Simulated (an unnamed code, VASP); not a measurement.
# Na2SnF6 (P4_2/mnm): VASP beside the unnamed code

One calculation is typed for both programs; each brings its own data sets. How far apart do they land? The two relaxations start from unlike cells of this crystal (the structure described is the unnamed code's start), so only their ends are compared.

Program: the unnamed code. Level of theory: plane waves, with VASP 6.6.1 beside it; PBEsol. Results are calculated unless marked as measured.

### Step 1. The starting structure

Symmetry: P4_2/mnm, No. 136, tetragonal system. The conventional cell has a = 5.023 Å, b = 5.023 Å, c = 10.031 Å, α = 90.00°, β = 90.00°, γ = 90.00°. Na has 6 F at 2.22 to 2.33 Å nearest. Nearest to Sn lie 6 F at 1.98 Å. Nearest to F lie 1 Sn at 1.98 Å and 2 Na at 2.27 Å. F has 1 Sn at 1.98 Å and 2 Na at 2.22 to 2.33 Å nearest. Farther neighbours and most contacts between anions are not listed.

### Step 2. VASP: relaxation of cell and atoms, PBEsol

The relaxed volume is the usual yardstick between codes: in a stiff, nearly cubic crystal its relative difference is about their pressure difference at one cell divided by the bulk modulus.

Lines of VASP's logs that name or quote its potential files are left out.

File INCAR:

```
SYSTEM = Na2SnF6
PREC = Accurate
ENCUT = 600
EDIFF = 1E-07
NELM = 120
ISMEAR = -1
SIGMA = 0.01
LREAL = .FALSE.
ALGO = Normal
GGA = PS
NBANDS = 88
LORBIT = 11
LWAVE = .FALSE.
LCHARG = .FALSE.
ISIF = 3
IBRION = 2
NSW = 80
EDIFFG = -0.005
LASPH = .TRUE.
GGA_COMPAT = .FALSE.
NELMIN = 4
EFERMI = MIDGAP
KPAR = 4
```

File POSCAR:

```
Na2SnF6
1.0
    5.0822966392      0.0000000000      0.0000000000
    0.0000000000      5.0822966392      0.0000000000
    0.0000000000      0.0000000000     10.1589592440
Na Sn F
4 2 12
Direct
    0.0000000000      0.0000000000      0.3361825470
    0.5000000000      0.5000000000      0.8361825470
    0.0000000000      0.0000000000      0.6638174530
    0.5000000000      0.5000000000      0.1638174530
    0.0000000000      0.0000000000      0.0000000000
    0.5000000000      0.5000000000      0.5000000000
    0.7230575822      0.7230575822      0.0000000000
    0.7769424178      0.2230575822      0.5000000000
    0.2230575822      0.7769424178      0.5000000000
    0.2769424178      0.2769424178      0.0000000000
    0.6860915318      0.6860915318      0.3550207396
    0.3139084682      0.3139084682      0.3550207396
    0.3139084682      0.3139084682      0.6449792604
    0.1860915318      0.8139084682      0.1449792604
    0.8139084682      0.1860915318      0.1449792604
    0.8139084682      0.1860915318      0.8550207396
    0.1860915318      0.8139084682      0.8550207396
    0.6860915318      0.6860915318      0.6449792604
```

File KPOINTS:

```
Automatic mesh
0
Gamma
6 6 3
0 0 0
```

The projector-augmented-wave data sets are Na_pv, Sn_d and F (PBE family, release 64).

Started as:

```sh
mpirun -np 4 vasp_std
```

Numbers of over 12 decimals in the logs are rounded to 6 here.

Output:

```text
[banner, memory and clock lines left out]
running    4 mpi-ranks, on    1 nodes
 distrk:  each k-point on    1 cores,    4 groups
 distr:  one band on    1 cores,    1 groups

 POSCAR found type information on POSCAR NaSnF
 POSCAR found :  3 types and      18 ions
|                                                                             |
|               ----> ADVICE to this user running VASP <----                  |
|                                                                             |
|     You have a (more or less) 'large supercell' and for larger cells it     |
|     might be more efficient to use real-space projection operators.         |
|     Therefore, try LREAL= Auto in the INCAR file.                           |
|     Mind: For very accurate calculation, you might also keep the            |
|     reciprocal projection scheme (i.e. LREAL=.FALSE.).                      |
|                                                                             |

|                                                                             |
|               ----> ADVICE to this user running VASP <----                  |
|                                                                             |
|     You enforced a specific xc type in the INCAR file but a different       |
|     [... a line on the potential file left out ...]
|     I HOPE YOU KNOW WHAT YOU ARE DOING!                                     |
|                                                                             |

 LDA part: xc-table for (Slater+PW92), standard interpolation
 POSCAR, INCAR and KPOINTS ok, starting setup
 FFT: planning ... GRIDC
 FFT: planning ... GRID_SOFT
 FFT: planning ... GRID
 WAVECAR not read
 entering main loop
       N       E                     dE             d eps       ncg     rms          rms(c)
DAV:   1     0.240954357150E+04    0.24095E+04   -0.71700E+04  3952   0.223E+03
DAV:   2     0.378021110559E+03   -0.20315E+04   -0.19014E+04  3984   0.720E+02
DAV:   3    -0.582570526730E+02   -0.43628E+03   -0.42791E+03  3776   0.283E+02
DAV:   4    -0.929235278904E+02   -0.34666E+02   -0.34361E+02  4320   0.866E+01
DAV:   5    -0.938127274351E+02   -0.88920E+00   -0.88691E+00  4008   0.148E+01    0.175E+01
DAV:   6    -0.860507002698E+02    0.77620E+01   -0.25189E+01  5432   0.331E+01    0.797E+00
DAV:   7    -0.860503449387E+02    0.35533E-03   -0.16882E+00  4568   0.538E+00    0.396E+00
DAV:   8    -0.860292954237E+02    0.21050E-01   -0.18488E-01  4464   0.248E+00    0.121E+00
DAV:   9    -0.860456731499E+02   -0.16378E-01   -0.45875E-02  4904   0.142E+00    0.194E-01
DAV:  10    -0.860504155482E+02   -0.47424E-02   -0.23000E-02  3880   0.767E-01    0.132E-01
DAV:  11    -0.860507662561E+02   -0.35071E-03   -0.99435E-04  4880   0.228E-01    0.507E-02
DAV:  12    -0.860508279581E+02   -0.61702E-04   -0.84077E-05  4640   0.531E-02    0.229E-02
DAV:  13    -0.860508456307E+02   -0.17673E-04   -0.20747E-05  4328   0.318E-02    0.230E-03
DAV:  14    -0.860508464164E+02   -0.78569E-06   -0.19027E-06  4744   0.777E-03    0.132E-03
DAV:  15    -0.860508464507E+02   -0.34333E-07   -0.28763E-07  3264   0.356E-03
   1 F= -.86050846E+02 E0= -.86050846E+02  d E =-.860508E+02
[...]
2 F= -.86050881E+02 E0= -.86050881E+02  d E =-.340829E-04
[...]
3 F= -.86050881E+02 E0= -.86050881E+02  d E =-.343551E-04
 curvature:  -0.59 expect dE=-0.292E-04 dE for cont linesearch -0.518E-08
 trial: gam= 0.75202 g(F)=  0.467E-04 g(S)=  0.278E-05 ort =-0.765E-06 (trialstep = 0.804E+00)
 search vector abs. value=  0.860E-04
 bond charge predicted
       N       E                     dE             d eps       ncg     rms          rms(c)
DAV:   1    -0.860510504801E+02   -0.16975E-03   -0.17167E-02  3632   0.667E-01    0.101E-01
DAV:   2    -0.860509266815E+02    0.12380E-03   -0.78336E-04  3792   0.140E-01    0.303E-02
DAV:   3    -0.860509101353E+02    0.16546E-04   -0.48651E-05  4872   0.686E-02    0.118E-02
DAV:   4    -0.860509071868E+02    0.29485E-05   -0.84119E-06  5088   0.395E-02    0.324E-03
DAV:   5    -0.860509078305E+02   -0.64376E-06   -0.41032E-06  3912   0.109E-02    0.102E-03
DAV:   6    -0.860509079487E+02   -0.11821E-06   -0.88330E-08  2152   0.184E-03    0.634E-04
DAV:   7    -0.860509081271E+02   -0.17835E-06   -0.32651E-08  2088   0.131E-03    0.164E-04
DAV:   8    -0.860509081558E+02   -0.28707E-07   -0.11157E-08  2024   0.857E-04
   4 F= -.86050908E+02 E0= -.86050908E+02  d E =-.273500E-04
 trial-energy change:   -0.000027  1 .order   -0.000030   -0.000039   -0.000020
 step:   1.6659(harm=  1.6659)  dis= 0.00065  next Energy=   -86.050922 (dE=-0.407E-04)
 reached required accuracy - stopping structural energy minimisation
```

OUTCAR, selected parts (step 2):

```text
ion  position               nearest neighbor table
   1  0.000  0.000  0.336-  11 2.26  12 2.26   8 2.31   9 2.31
   2  0.500  0.500  0.836-  16 2.26  17 2.26   7 2.31  10 2.31
   3  0.000  0.000  0.664-  13 2.26  18 2.26   8 2.31   9 2.31
   4  0.500  0.500  0.164-  14 2.26  15 2.26   7 2.31  10 2.31
   5  0.000  0.000  0.000-  14 1.99  15 1.99  16 1.99  17 1.99   7 1.99  10 1.99
   6  0.500  0.500  0.500-  11 1.99  12 1.99  13 1.99  18 1.99   8 1.99   9 1.99
   7  0.723  0.723  0.000-   5 1.99   4 2.31   2 2.31
   8  0.777  0.223  0.500-   6 1.99   3 2.31   1 2.31
   9  0.223  0.777  0.500-   6 1.99   3 2.31   1 2.31
  10  0.277  0.277  0.000-   5 1.99   4 2.31   2 2.31
  11  0.686  0.686  0.355-   6 1.99   1 2.26
  12  0.314  0.314  0.355-   6 1.99   1 2.26
  13  0.314  0.314  0.645-   6 1.99   3 2.26
  14  0.186  0.814  0.145-   5 1.99   4 2.26
  15  0.814  0.186  0.145-   5 1.99   4 2.26
  16  0.814  0.186  0.855-   5 1.99   2 2.26
  17  0.186  0.814  0.855-   5 1.99   2 2.26
  18  0.686  0.686  0.645-   6 1.99   3 2.26

  LATTYP: Found a simple tetragonal cell.
 ALAT       =     5.0822966392
 C/A-ratio  =     1.9988914393

 Subroutine GETGRP returns: Found 16 space group operations
 (whereof  8 operations were pure point group operations)

The static configuration has the point symmetry D_2h.
 The point group associated with its full space group is D_4h.

 Found     20 irreducible k-points:

   k-points           NKPTS =     20   k-points in BZ     NKDIM =     20   number of bands    NBANDS=     88

   dimension x,y,z NGX =    42 NGY =   42 NGZ =   84
   dimension x,y,z NGXF=    84 NGYF=   84 NGZF=  168

   ENCUT  =  600.0 eV  44.10 Ry    6.64 a.u.  10.15 10.15 20.29*2*pi/ulx,y,z

   NELECT =     140.0000    total number of electrons

 k-points in reciprocal lattice and weights: Automatic mesh
   0.00000000  0.00000000  0.00000000       0.009
   0.16666667  0.00000000  0.00000000       0.037
   0.33333333  0.00000000  0.00000000       0.037
   0.50000000  0.00000000  0.00000000       0.019
   0.16666667  0.16666667  0.00000000       0.037
   0.33333333  0.16666667  0.00000000       0.074
   0.50000000  0.16666667  0.00000000       0.037
   0.33333333  0.33333333  0.00000000       0.037
   0.50000000  0.33333333  0.00000000       0.037
[...]
0.50000000  0.33333333  0.33333333       0.074
   0.50000000  0.50000000  0.33333333       0.019

 average (electrostatic) potential at core
       1 -46.3289       2 -46.3289       3 -46.3289       4 -46.3289       5-105.6906
       6-105.6906       7 -78.0992       8 -78.0992       9 -78.0992      10 -78.0992
      11 -78.1423      12 -78.1423      13 -78.1423      14 -78.1423      15 -78.1423
      16 -78.1423      17 -78.1423      18 -78.1423

 E-fermi :   0.3054

 k-point     1 :       0.0000    0.0000    0.0000
  band No.  band energies     occupation
    ...
     66      -2.5952      2.00000
     67      -2.5797      2.00000
     68      -2.5797      2.00000
     69      -2.3866      2.00000
     70      -2.2453      2.00000
     71       2.8561      0.00000
     72       3.8729      0.00000
     73       6.5702      0.00000
     74       7.8168      0.00000
     75       8.2796      0.00000
    ...

 k-point     2 :       0.1667    0.0000    0.0000
  band No.  band energies     occupation
    ...
     66      -2.6313      2.00000
     67      -2.5903      2.00000
     68      -2.5459      2.00000
     69      -2.3856      2.00000
     70      -2.2761      2.00000
     71       3.0707      0.00000
     72       3.9575      0.00000
     73       6.7343      0.00000
     74       7.6133      0.00000
     75       7.8535      0.00000
    ...

 k-point     3 :       0.3333    0.0000    0.0000
  band No.  band energies     occupation
    ...
     66      -2.6815      2.00000
     67      -2.5363      2.00000
     68      -2.4938      2.00000
     69      -2.3996      2.00000
     70      -2.3530      2.00000
     71       3.5758      0.00000
     72       4.1096      0.00000
     73       7.2128      0.00000
     74       7.2219      0.00000
     75       7.2368      0.00000
    ...

  Total       -0.0004570     -0.0004570      0.0148852     -0.0000000      0.0000000      0.0000000
  in kB       -0.0027934     -0.0027934      0.0909933     -0.0000000      0.0000000      0.0000000
  external PRESSURE =       0.0284689 kB  Pullay stress =       0.0000000 kB

  energy-cutoff  :      600.00
  volume of cell :      262.09
      direct lattice vectors                 reciprocal lattice vectors
     5.080052650 -0.000000000  0.000000000     0.196848354 -0.000000000  0.000000000
     0.000000000  5.080052650  0.000000000     0.000000000  0.196848354  0.000000000
     0.000000000  0.000000000 10.155951421     0.000000000  0.000000000  0.098464433

 POSITION                                       TOTAL-FORCE (eV/Angst)
 -----------------------------------------------------------------------------------
      5.08005     -0.00000      3.41458         0.000000     -0.000000      0.000656
      2.54003      2.54003      8.49255         0.000000     -0.000000      0.000656
      5.08005     -0.00000      6.74138         0.000000     -0.000000     -0.000656
      2.54003      2.54003      1.66340         0.000000     -0.000000     -0.000656
      5.08005     -0.00000     10.15595         0.000000     -0.000000      0.000000
      2.54003      2.54003      5.07798         0.000000     -0.000000      0.000000
      3.67274      3.67274     10.15595        -0.003307     -0.003307     -0.000000
      3.94733      1.13272      5.07798         0.003307     -0.003307     -0.000000
      1.13272      3.94733      5.07798        -0.003307      0.003307      0.000000
      1.40731      1.40731     10.15595         0.003307      0.003307      0.000000
      3.48553      3.48553      3.60524         0.001764      0.001764     -0.003517
      1.59452      1.59452      3.60524        -0.001764     -0.001764     -0.003517
      1.59452      1.59452      6.55071        -0.001764     -0.001764      0.003517
      0.94551      4.13454      1.47274         0.001764     -0.001764      0.003517
      4.13454      0.94551      1.47274        -0.001764      0.001764      0.003517
      4.13454      0.94551      8.68321        -0.001764      0.001764     -0.003517
      0.94551      4.13454      8.68321         0.001764     -0.001764     -0.003517
      3.48553      3.48553      6.55071         0.001764      0.001764      0.003517
 -----------------------------------------------------------------------------------
    total drift:                               -0.000000      0.000000      0.000000

  FREE ENERGIE OF THE ION-ELECTRON SYSTEM (eV)
  ---------------------------------------------------
  free  energy   TOTEN  =       -86.0509081558 eV

  energy  without entropy=      -86.0509081558  energy(sigma->0) =      -86.05090816

 reached required accuracy - stopping structural energy minimisation

 total charge
# of ion       s       p       d       tot
------------------------------------------
    1        0.039   5.988   0.000   6.027
    2        0.039   5.988   0.000   6.027
    3        0.039   5.988   0.000   6.027
    4        0.039   5.988   0.000   6.027
    5        0.837   1.044  10.424  12.304
    6        0.837   1.044  10.424  12.304
    7        1.730   4.358   0.000   6.088
    8        1.730   4.358   0.000   6.088
    9        1.730   4.358   0.000   6.088
   10        1.730   4.358   0.000   6.088
   11        1.731   4.357   0.000   6.088
   12        1.731   4.357   0.000   6.088
   13        1.731   4.357   0.000   6.088
   14        1.731   4.357   0.000   6.088
   15        1.731   4.357   0.000   6.088
   16        1.731   4.357   0.000   6.088
   17        1.731   4.357   0.000   6.088
   18        1.731   4.357   0.000   6.088
--------------------------------------------------
tot         22.600  78.324  20.848 121.772

[... 3 further parts left out ...]
```

CONTCAR:

```
Na2SnF6
   1.00000000000000
     5.0800526504568744   -0.0000000000000000    0.0000000000000000
     0.0000000000000000    5.0800526504568744    0.0000000000000000
     0.0000000000000000    0.0000000000000000   10.1559514211580080
  Na              Sn              F
     4     2    12
Direct
     1.0000000000000000    0.0000000000000000    0.3362143021676610
     0.5000000000000000    0.5000000000000000    0.8362143021676610
     1.0000000000000000    0.0000000000000000    0.6637856978323390
     0.5000000000000000    0.5000000000000000    0.1637856978323389
     1.0000000000000000    0.0000000000000000    1.0000000000000000
     0.5000000000000000    0.5000000000000000    0.5000000000000000
     0.7229737553040692    0.7229737553040692    1.0000000000000000
     0.7770262446959308    0.2229737553040692    0.5000000000000000
     0.2229737553040692    0.7770262446959308    0.5000000000000000
     0.2770262446959307    0.2770262446959307    1.0000000000000000
     0.6861216364761951    0.6861216364761951    0.3549878030094421
     0.3138783635238048    0.3138783635238048    0.3549878030094421
     0.3138783635238048    0.3138783635238048    0.6450121969905579
     0.1861216364761952    0.8138783635238049    0.1450121969905579
     0.8138783635238049    0.1861216364761952    0.1450121969905579
     0.8138783635238049    0.1861216364761952    0.8549878030094421
     0.1861216364761952    0.8138783635238049    0.8549878030094421
     0.6861216364761951    0.6861216364761951    0.6450121969905579
```

The gap is read on the k-mesh alone, so it is an upper bound where the band edges lie off the mesh. The run keeps the 16 symmetry operations of its start, so it cannot find a distortion of lower symmetry.

[end of part 1 of 2]

[Lines on the potential files, build, host, timing and source positions are cut from VASP's logs without a mark.]

[Logs are printed without paths, hosts, clocks, repeated set-up lines and the standing remarks that a program may print on its own settings, such as how far it seeks lower states.]

[Hosts, paths, dates, database ids (printed as entryN), source tags and the programs' standing remarks are cut or masked in the printed files.]

[VASP runs that did not converge can be left out without a line of their own.]
